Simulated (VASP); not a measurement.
# Cs2CuAuCl6 (Fm-3m) in VASP: notebook

One crystal, Cs2CuAuCl6, is run at these levels: PBEsol; tasks: single point.

Program: VASP 6.6.1. These are calculated values, not measurements. Logs are shortened: lines on timing, memory, paths and dates and some standing lists are left out, and cuts for length are marked.

### 1 The crystal as given

It takes space group Fm-3m (No. 225, cubic). Conventional cell: a = 10.182 Å, b = 10.182 Å, c = 10.182 Å, α = 90.00°, β = 90.00°, γ = 90.00°. Cs (site symmetry -43m) has 12 Cl at 3.60 Å as nearest neighbours. Cu (site symmetry m-3m) is surrounded by 6 Cl at 2.47 Å. Au (site symmetry m-3m) has 6 Cl at 2.62 Å as nearest neighbours. Around Cl (site symmetry 4mm) lie 1 Cu at 2.47 Å and 1 Au at 2.62 Å.

The cell comes from a database or a generator and needn't be the stable form of this composition.

### 2 Single point, PBEsol

Contents of INCAR:

```
SYSTEM = Cs2CuAuCl6
PREC     = Accurate       ! precision mode
ENCUT    = 520            ! plane-wave cutoff, eV
EDIFF    = 1E-7           ! SCF threshold, eV
ISMEAR   = 1              ! smearing method
SIGMA    = 0.1            ! smearing width, eV
LREAL    = .FALSE.        ! projectors in reciprocal space
LASPH    = .TRUE.         ! aspherical terms in the spheres
NELM     = 80             ! most SCF steps
ALGO     = Normal         ! electronic algorithm
ISIF     = 2              ! what is computed and relaxed
LWAVE    = .FALSE.        ! write WAVECAR
LCHARG   = .FALSE.        ! write CHGCAR
GGA      = PS             ! functional
NBANDS   = 52             ! bands
```

Contents of KPOINTS:

```
regular mesh
0
G
  4 4 4
  0 0 0
```

Contents of POSCAR:

```
Cs2CuAuCl6
1.0
    0.0000000000      5.0908720000      5.0908720000
    5.0908720000      0.0000000000      5.0908720000
    5.0908720000      5.0908720000      0.0000000000
Cs Cu Au Cl
2 1 1 6
Direct
    0.7500000000      0.7500000000      0.7500000000
    0.2500000000      0.2500000000      0.2500000000
    0.5000000000      0.5000000000      0.5000000000
    0.0000000000      0.0000000000      0.0000000000
    0.7428260000      0.2571740000      0.2571740000
    0.2571740000      0.2571740000      0.7428260000
    0.2571740000      0.7428260000      0.7428260000
    0.2571740000      0.7428260000      0.2571740000
    0.7428260000      0.2571740000      0.7428260000
    0.7428260000      0.7428260000      0.2571740000
```

Potentials or basis: VASP PAW PBE potentials, release 64 (Cs_sv, Cu, Au, Cl).

Launch:

```bash
$ cat potpaw_PBE.64/Cs_sv/POTCAR potpaw_PBE.64/Cu/POTCAR potpaw_PBE.64/Au/POTCAR potpaw_PBE.64/Cl/POTCAR > POTCAR
$ mpirun -np 1 vasp_std > vasp.out
```

OUTCAR:

```text
SYSTEM = Cs2CuAuCl6
   PREC = Accurate
   ENCUT = 520
   EDIFF = 1E-7
   ISMEAR = 1
   LREAL = .FALSE.
   LASPH = .TRUE.
   NELM = 80
   ISIF = 2
   GGA = PS

 ion  position               nearest neighbor table
   1  0.750  0.750  0.750-
   2  0.250  0.250  0.250-
   3  0.500  0.500  0.500-   5 2.47   6 2.47   7 2.47   8 2.47   9 2.47  10 2.47
   4  0.000  0.000  0.000-   5 2.62   6 2.62   7 2.62   8 2.62   9 2.62  10 2.62
   5  0.743  0.257  0.257-   3 2.47   4 2.62
   6  0.257  0.257  0.743-   3 2.47   4 2.62
   7  0.257  0.743  0.743-   3 2.47   4 2.62
   8  0.257  0.743  0.257-   3 2.47   4 2.62
   9  0.743  0.257  0.743-   3 2.47   4 2.62
  10  0.743  0.743  0.257-   3 2.47   4 2.62

  LATTYP: Found a face centered cubic cell.
 ALAT       =    10.1817440000

  Lattice vectors:

 A1 = (   0.0000000000,   5.0908720000,   5.0908720000)
 A2 = (   5.0908720000,   0.0000000000,   5.0908720000)
 A3 = (   5.0908720000,   5.0908720000,   0.0000000000)

Analysis of symmetry for initial positions (statically):
=====================================================================
 Subroutine PRICEL returns:
 Original cell was already a primitive cell.

 Routine SETGRP: Setting up the symmetry group for a
 face centered cubic supercell.

 Subroutine GETGRP returns: Found 48 space group operations
 (whereof 48 operations were pure point group operations)
 out of a pool of 48 trial point group operations.

The static configuration has the point symmetry O_h .

Analysis of symmetry for dynamics (positions and initial velocities):
=====================================================================
 Subroutine PRICEL returns:
 Original cell was already a primitive cell.

 Routine SETGRP: Setting up the symmetry group for a
 face centered cubic supercell.

 Subroutine GETGRP returns: Found 48 space group operations
 (whereof 48 operations were pure point group operations)
 out of a pool of 48 trial point group operations.

The dynamic configuration has the point symmetry O_h .

 Subroutine INISYM returns: Found 48 space group operations
 (whereof 48 operations are pure point group operations),
 and found     1 'primitive' translations

----------------------------------------------------------------------------------------

                                     Primitive cell

  volume of cell :     263.8800

  direct lattice vectors                    reciprocal lattice vectors
     0.000000000  5.090872000  5.090872000    -0.098215001  0.098215001  0.098215001
     5.090872000  0.000000000  5.090872000     0.098215001 -0.098215001  0.098215001
     5.090872000  5.090872000  0.000000000     0.098215001  0.098215001 -0.098215001

  length of vectors
     7.199580227  7.199580227  7.199580227     0.170113372  0.170113372  0.170113372

  position of ions in fractional coordinates (direct lattice)
     0.750000000  0.750000000  0.750000000
     0.250000000  0.250000000  0.250000000
     0.500000000  0.500000000  0.500000000
     0.000000000  0.000000000  0.000000000
     0.742826000  0.257174000  0.257174000
     0.257174000  0.257174000  0.742826000
     0.257174000  0.742826000  0.742826000
     0.257174000  0.742826000  0.257174000
     0.742826000  0.257174000  0.742826000
     0.742826000  0.742826000  0.257174000

  ion indices of the primitive-cell ions
   primitive index   ion index
                 1           1
                 2           2
                 3           3
                 4           4
                 5           5
                 6           6
                 7           7
                 8           8
                 9           9
                10          10

----------------------------------------------------------------------------------------

 KPOINTS: regular mesh

Automatic generation of k-mesh.
 Grid dimensions read from file:
 generate k-points for:    4    4    4

 Generating k-lattice:

  Cartesian coordinates                     Fractional coordinates (reciprocal lattice)
    -0.024553750  0.024553750  0.024553750     0.250000000  0.000000000  0.000000000
     0.024553750 -0.024553750  0.024553750     0.000000000  0.250000000  0.000000000
     0.024553750  0.024553750 -0.024553750     0.000000000  0.000000000  0.250000000

  Length of vectors
     0.042528343  0.042528343  0.042528343

  Shift w.r.t. Gamma in fractional coordinates (k-lattice)
     0.000000000  0.000000000  0.000000000

 Subroutine IBZKPT returns following result:
 ===========================================

 Found      8 irreducible k-points:

 Following reciprocal coordinates:
            Coordinates               Weight
  0.000000  0.000000  0.000000      1.000000
  0.250000  0.000000  0.000000      8.000000
  0.500000  0.000000  0.000000      4.000000
  0.250000  0.250000  0.000000      6.000000
  0.500000  0.250000  0.000000     24.000000
 -0.250000  0.250000  0.000000     12.000000
  0.500000  0.500000  0.000000      3.000000
 -0.250000  0.500000  0.250000      6.000000
   k-points           NKPTS =      8   k-points in BZ     NKDIM =      8   number of bands    NBANDS=     52
   number of dos      NEDOS =    301   number of ions     NIONS =     10
   total plane-waves  NPLWV = 157464
   dimension x,y,z NGX =    54 NGY =   54 NGZ =   54
   dimension x,y,z NGXF=   108 NGYF=  108 NGZF=  108
   ions per type =               2   1   1   6
   NGX,Y,Z   is equivalent  to a cutoff of  12.47, 12.47, 12.47 a.u.
   NGXF,Y,Z  is equivalent  to a cutoff of  24.94, 24.94, 24.94 a.u.
 SYSTEM =  Cs2CuAuCl6
   PREC   = accura    normal or accurate (medium, high low for compatibility)
   ISTART =      0    job   : 0-new  1-cont  2-samecut
   ICHARG =      2    charge: 1-file 2-atom 10-const
   ISPIN  =      1    spin polarized calculation?
   LNONCOLLINEAR =      F non collinear calculations
   LSORBIT =      F    spin-orbit coupling
   LASPH  =      T    aspherical Exc in radial PAW
   ENCUT  =  520.0 eV  38.22 Ry    6.18 a.u.  13.39 13.39 13.39*2*pi/ulx,y,z
   NELM   =     80;   NELMIN=  2; NELMDL= -5     # of ELM steps
   EDIFF  = 0.1E-06   stopping-criterion for ELM
   LREAL  =      F    real-space projection
   EDIFFG = 0.1E-05   stopping-criterion for IOM
   NSW    =      0    number of steps for IOM
   IBRION =     -1    ionic relax: 0-MD 1-quasi-New 2-CG
   NFREE  =      0    steps in history (QN), initial steepest desc. (CG)
   ISIF   =      2    stress and relaxation
   ISYM   =      2    0-nonsym 1-usesym 2-fastsym
   POTIM  = 0.5000    time-step for ionic-motion
   TEBEG  =    0.0;   TEEND  =   0.0 temperature during run
   PSTRESS=    0.0 pullay stress
   NELECT =      82.0000    total number of electrons
   NUPDOWN=      -1.0000    fix difference up-down
   EMIN   =  10.00;   EMAX   =-10.00  energy-range for DOS
   EFERMI =   0.00;   METHOD = LEGACY
   ISMEAR =     1;   SIGMA  =   0.10  broadening in eV -4-tet -1-fermi 0-gaus
   EFERMI_NEDOS =   21; number of points for ismear=-14 and -15
   IALGO  =     38    algorithm
   IMIX   =      4    mixing-type and parameters
     AMIX     =   0.40;   BMIX     =  1.00
     AMIX_MAG =   1.60;   BMIX_MAG =  1.00
  volume/ion in A,a.u.               =      26.39       178.08
  Fermi-wavevector in a.u.,A,eV,Ry     =   1.108861  2.095444 16.729365  1.229574
  Thomas-Fermi vector in A             =   2.245394
   LORBIT       =      0    0 simple, 1 ext, 2 COOP (PROOUT), +10 PAW based schemes
   GGA     = PS    functional components
   LHFCALC =     F    Hartree Fock is set to
   AEXX    =    0.0000 exact exchange contribution
   IVDW    =     0    specifies the selected vdW correction
   LEPSILON=     F    determine dielectric tensor
   LRPA    =     F    only Hartree local field effects (RPA)
 non-spin polarized calculation
 Methfessel and Paxton  Order N= 1 SIGMA  =   0.10
  energy-cutoff  :      520.00
  volume of cell :      263.88
 maximum number of plane-waves:      7132
 NGX is ok and might be reduce to    54
   NGX = 27   NGY = 27   NGZ = 27

 number of electron      82.0000022 magnetization

 Free energy of the ion-electron system (eV)
  ---------------------------------------------------
  ext. energy  EPLUGINS =         0.00000000
  ---------------------------------------------------
  free energy    TOTEN  =       -32.66216927 eV

  energy without entropy =      -32.66146154  energy(sigma->0) =      -32.66193336

 E-fermi :   1.5481     XC(G=0):  -9.1664

 val. band max:        1.5188211173   @ k =  -0.2500   0.5000   0.2500
 cond. band min:       1.6205911470   @ k =  -0.2500   0.2500   0.0000
 fundamental gap:      0.1017700297
 Fermi energy:         1.5480887233

 k-point     1 :       0.0000    0.0000    0.0000
  band No.  band energies     occupation
      1     -18.0508      2.00000
      2     -18.0178      2.00000
      3     -13.0608      2.00000
      4     -12.5034      2.00000
      5     -12.5034      2.00000
      6     -12.5034      2.00000
[... 44 lines left out ...]
     51       8.3220      0.00000
     52       8.3250      0.00000

 k-point     2 :       0.2500    0.0000    0.0000
  band No.  band energies     occupation
      1     -18.0446      2.00000
      2     -18.0213      2.00000
      3     -13.0002      2.00000
      4     -12.6047      2.00000
      5     -12.4934      2.00000
      6     -12.4934      2.00000
[... 44 lines left out ...]
     51       8.6971      0.00000
     52       8.6995      0.00000

 k-point     3 :       0.5000    0.0000    0.0000
  band No.  band energies     occupation
      1     -18.0317      2.00000
      2     -18.0316      2.00000
      3     -12.8631      2.00000
      4     -12.7816      2.00000
      5     -12.4807      2.00000
      6     -12.4807      2.00000
[... 44 lines left out ...]
     51       9.2251      0.00000
     52       9.2504      0.00000

 k-point     4 :       0.2500    0.2500    0.0000
  band No.  band energies     occupation
      1     -18.0434      2.00000
      2     -18.0216      2.00000
      3     -12.9903      2.00000
      4     -12.5690      2.00000
      5     -12.5134      2.00000
      6     -12.5134      2.00000
[... 44 lines left out ...]
     51       8.4927      0.00000
     52       8.9554      0.00000

 k-point     5 :       0.5000    0.2500    0.0000
  band No.  band energies     occupation
      1     -18.0350      2.00000
      2     -18.0274      2.00000
      3     -12.8916      2.00000
      4     -12.7081      2.00000
      5     -12.5050      2.00000
      6     -12.4961      2.00000
[... 44 lines left out ...]
     51       9.0411      0.00000
     52       9.1999      0.00000

 k-point     6 :      -0.2500    0.2500    0.0000
  band No.  band energies     occupation
      1     -18.0371      2.00000
      2     -18.0262      2.00000
      3     -12.9140      2.00000
      4     -12.6997      2.00000
      5     -12.5138      2.00000
      6     -12.4812      2.00000
[... 44 lines left out ...]
     51       8.9753      0.00000
     52       9.0751      0.00000

 k-point     7 :       0.5000    0.5000    0.0000
  band No.  band energies     occupation
      1     -18.0361      2.00000
      2     -18.0254      2.00000
      3     -12.9110      2.00000
      4     -12.5954      2.00000
      5     -12.5234      2.00000
      6     -12.5234      2.00000
[... 44 lines left out ...]
     51       9.1218      0.00000
     52       9.2314      0.00000

 k-point     8 :      -0.2500    0.5000    0.2500
  band No.  band energies     occupation
      1     -18.0307      2.00000
      2     -18.0307      2.00000
      3     -12.8555      2.00000
      4     -12.7311      2.00000
      5     -12.5143      2.00000
      6     -12.5143      2.00000
[... 44 lines left out ...]
     51       9.2433      0.00000
     52       9.2948      0.00000

------------------------ aborting loop because EDIFF is reached ----------------------------------------

  FORCE on cell =-STRESS in cart. coord.  units (eV):
  Direction    XX          YY          ZZ          XY          YZ          ZX
  --------------------------------------------------------------------------------------
  -------------------------------------------------------------------------------------
  Total       -4.7244871     -4.7244871     -4.7244871      0.0000000     -0.0000000      0.0000000
  in kB      -28.6852556    -28.6852556    -28.6852556      0.0000000     -0.0000000      0.0000000
  external PRESSURE =     -28.6852556 kB  Pullay stress =       0.0000000 kB

 VOLUME and BASIS-vectors are now :
 -----------------------------------------------------------------------------
  energy-cutoff  :      520.00
  volume of cell :      263.88
      direct lattice vectors                 reciprocal lattice vectors
     0.000000000  5.090872000  5.090872000    -0.098215001  0.098215001  0.098215001
     5.090872000  0.000000000  5.090872000     0.098215001 -0.098215001  0.098215001
     5.090872000  5.090872000  0.000000000     0.098215001  0.098215001 -0.098215001

 POSITION                                       TOTAL-FORCE (eV/Angst)
 -----------------------------------------------------------------------------------
      7.63631      7.63631      7.63631         0.000000      0.000000      0.000000
      2.54544      2.54544      2.54544         0.000000     -0.000000     -0.000000
      5.09087      5.09087      5.09087         0.000000     -0.000000     -0.000000
      0.00000      0.00000      0.00000         0.000000      0.000000     -0.000000
      2.61848      5.09087      5.09087        -0.065316      0.000000      0.000000
      5.09087      5.09087      2.61848         0.000000      0.000000     -0.065316
      7.56326      5.09087      5.09087         0.065316      0.000000      0.000000
      5.09087      2.61848      5.09087         0.000000     -0.065316      0.000000
      5.09087      7.56326      5.09087         0.000000      0.065316      0.000000
      5.09087      5.09087      7.56326         0.000000      0.000000      0.065316
 -----------------------------------------------------------------------------------
    total drift:                                0.000000      0.000000     -0.000000

  FREE ENERGIE OF THE ION-ELECTRON SYSTEM (eV)
  ---------------------------------------------------
  free  energy   TOTEN  =       -32.6621692693 eV

  energy  without entropy=      -32.6614615380  energy(sigma->0) =      -32.66193336
```

Wall time 2.3 min (1 thread of Intel Xeon Platinum 8559C (Emerald Rapids), shared host); peak memory 0.47 GiB.

What came out:

```
Free energy            : -32.6622 eV
Pressure               : -2.9 GPa
Largest force          : 0.065 eV/Å
Band gap on the k mesh : none (metal or under the smearing width)
```

Forces on the atoms (eV/Å):
```
Cs   0.000  0.000  0.000
Cs   0.000  0.000  0.000
Cu   0.000  0.000  0.000
Au   0.000  0.000  0.000
Cl  -0.065  0.000  0.000
Cl   0.000  0.000 -0.065
Cl   0.065  0.000  0.000
Cl   0.000 -0.065  0.000
Cl   0.000  0.065  0.000
Cl   0.000  0.000  0.065
```

Levels at points of the mesh, in eV from the Fermi level:
```tsv
k point	band 39	band 40	band 41	band 42	band 43	band 44
(0.00, 0.00, 0.00)	-1.08	-1.08	0.76	0.76	1.16	5.26
(0.50, 0.00, 0.00)	-0.60	-0.60	-0.36	-0.36	3.06	4.42
(0.50, 0.50, 0.00)	-1.16	-1.16	-1.10	0.76	3.85	6.39
```

Caveat: the PAW data sets were made with another functional, which shifts forces and pressure a little; the run has no spin polarisation; semilocal functionals often make such compounds metallic where correlation or magnetic order opens a gap, which also shifts bond lengths. With open d or f shells a metallic result of PBEsol can be an artefact of self-interaction; +U or a hybrid may open a gap.

(Part 1 of 2 ends here.)
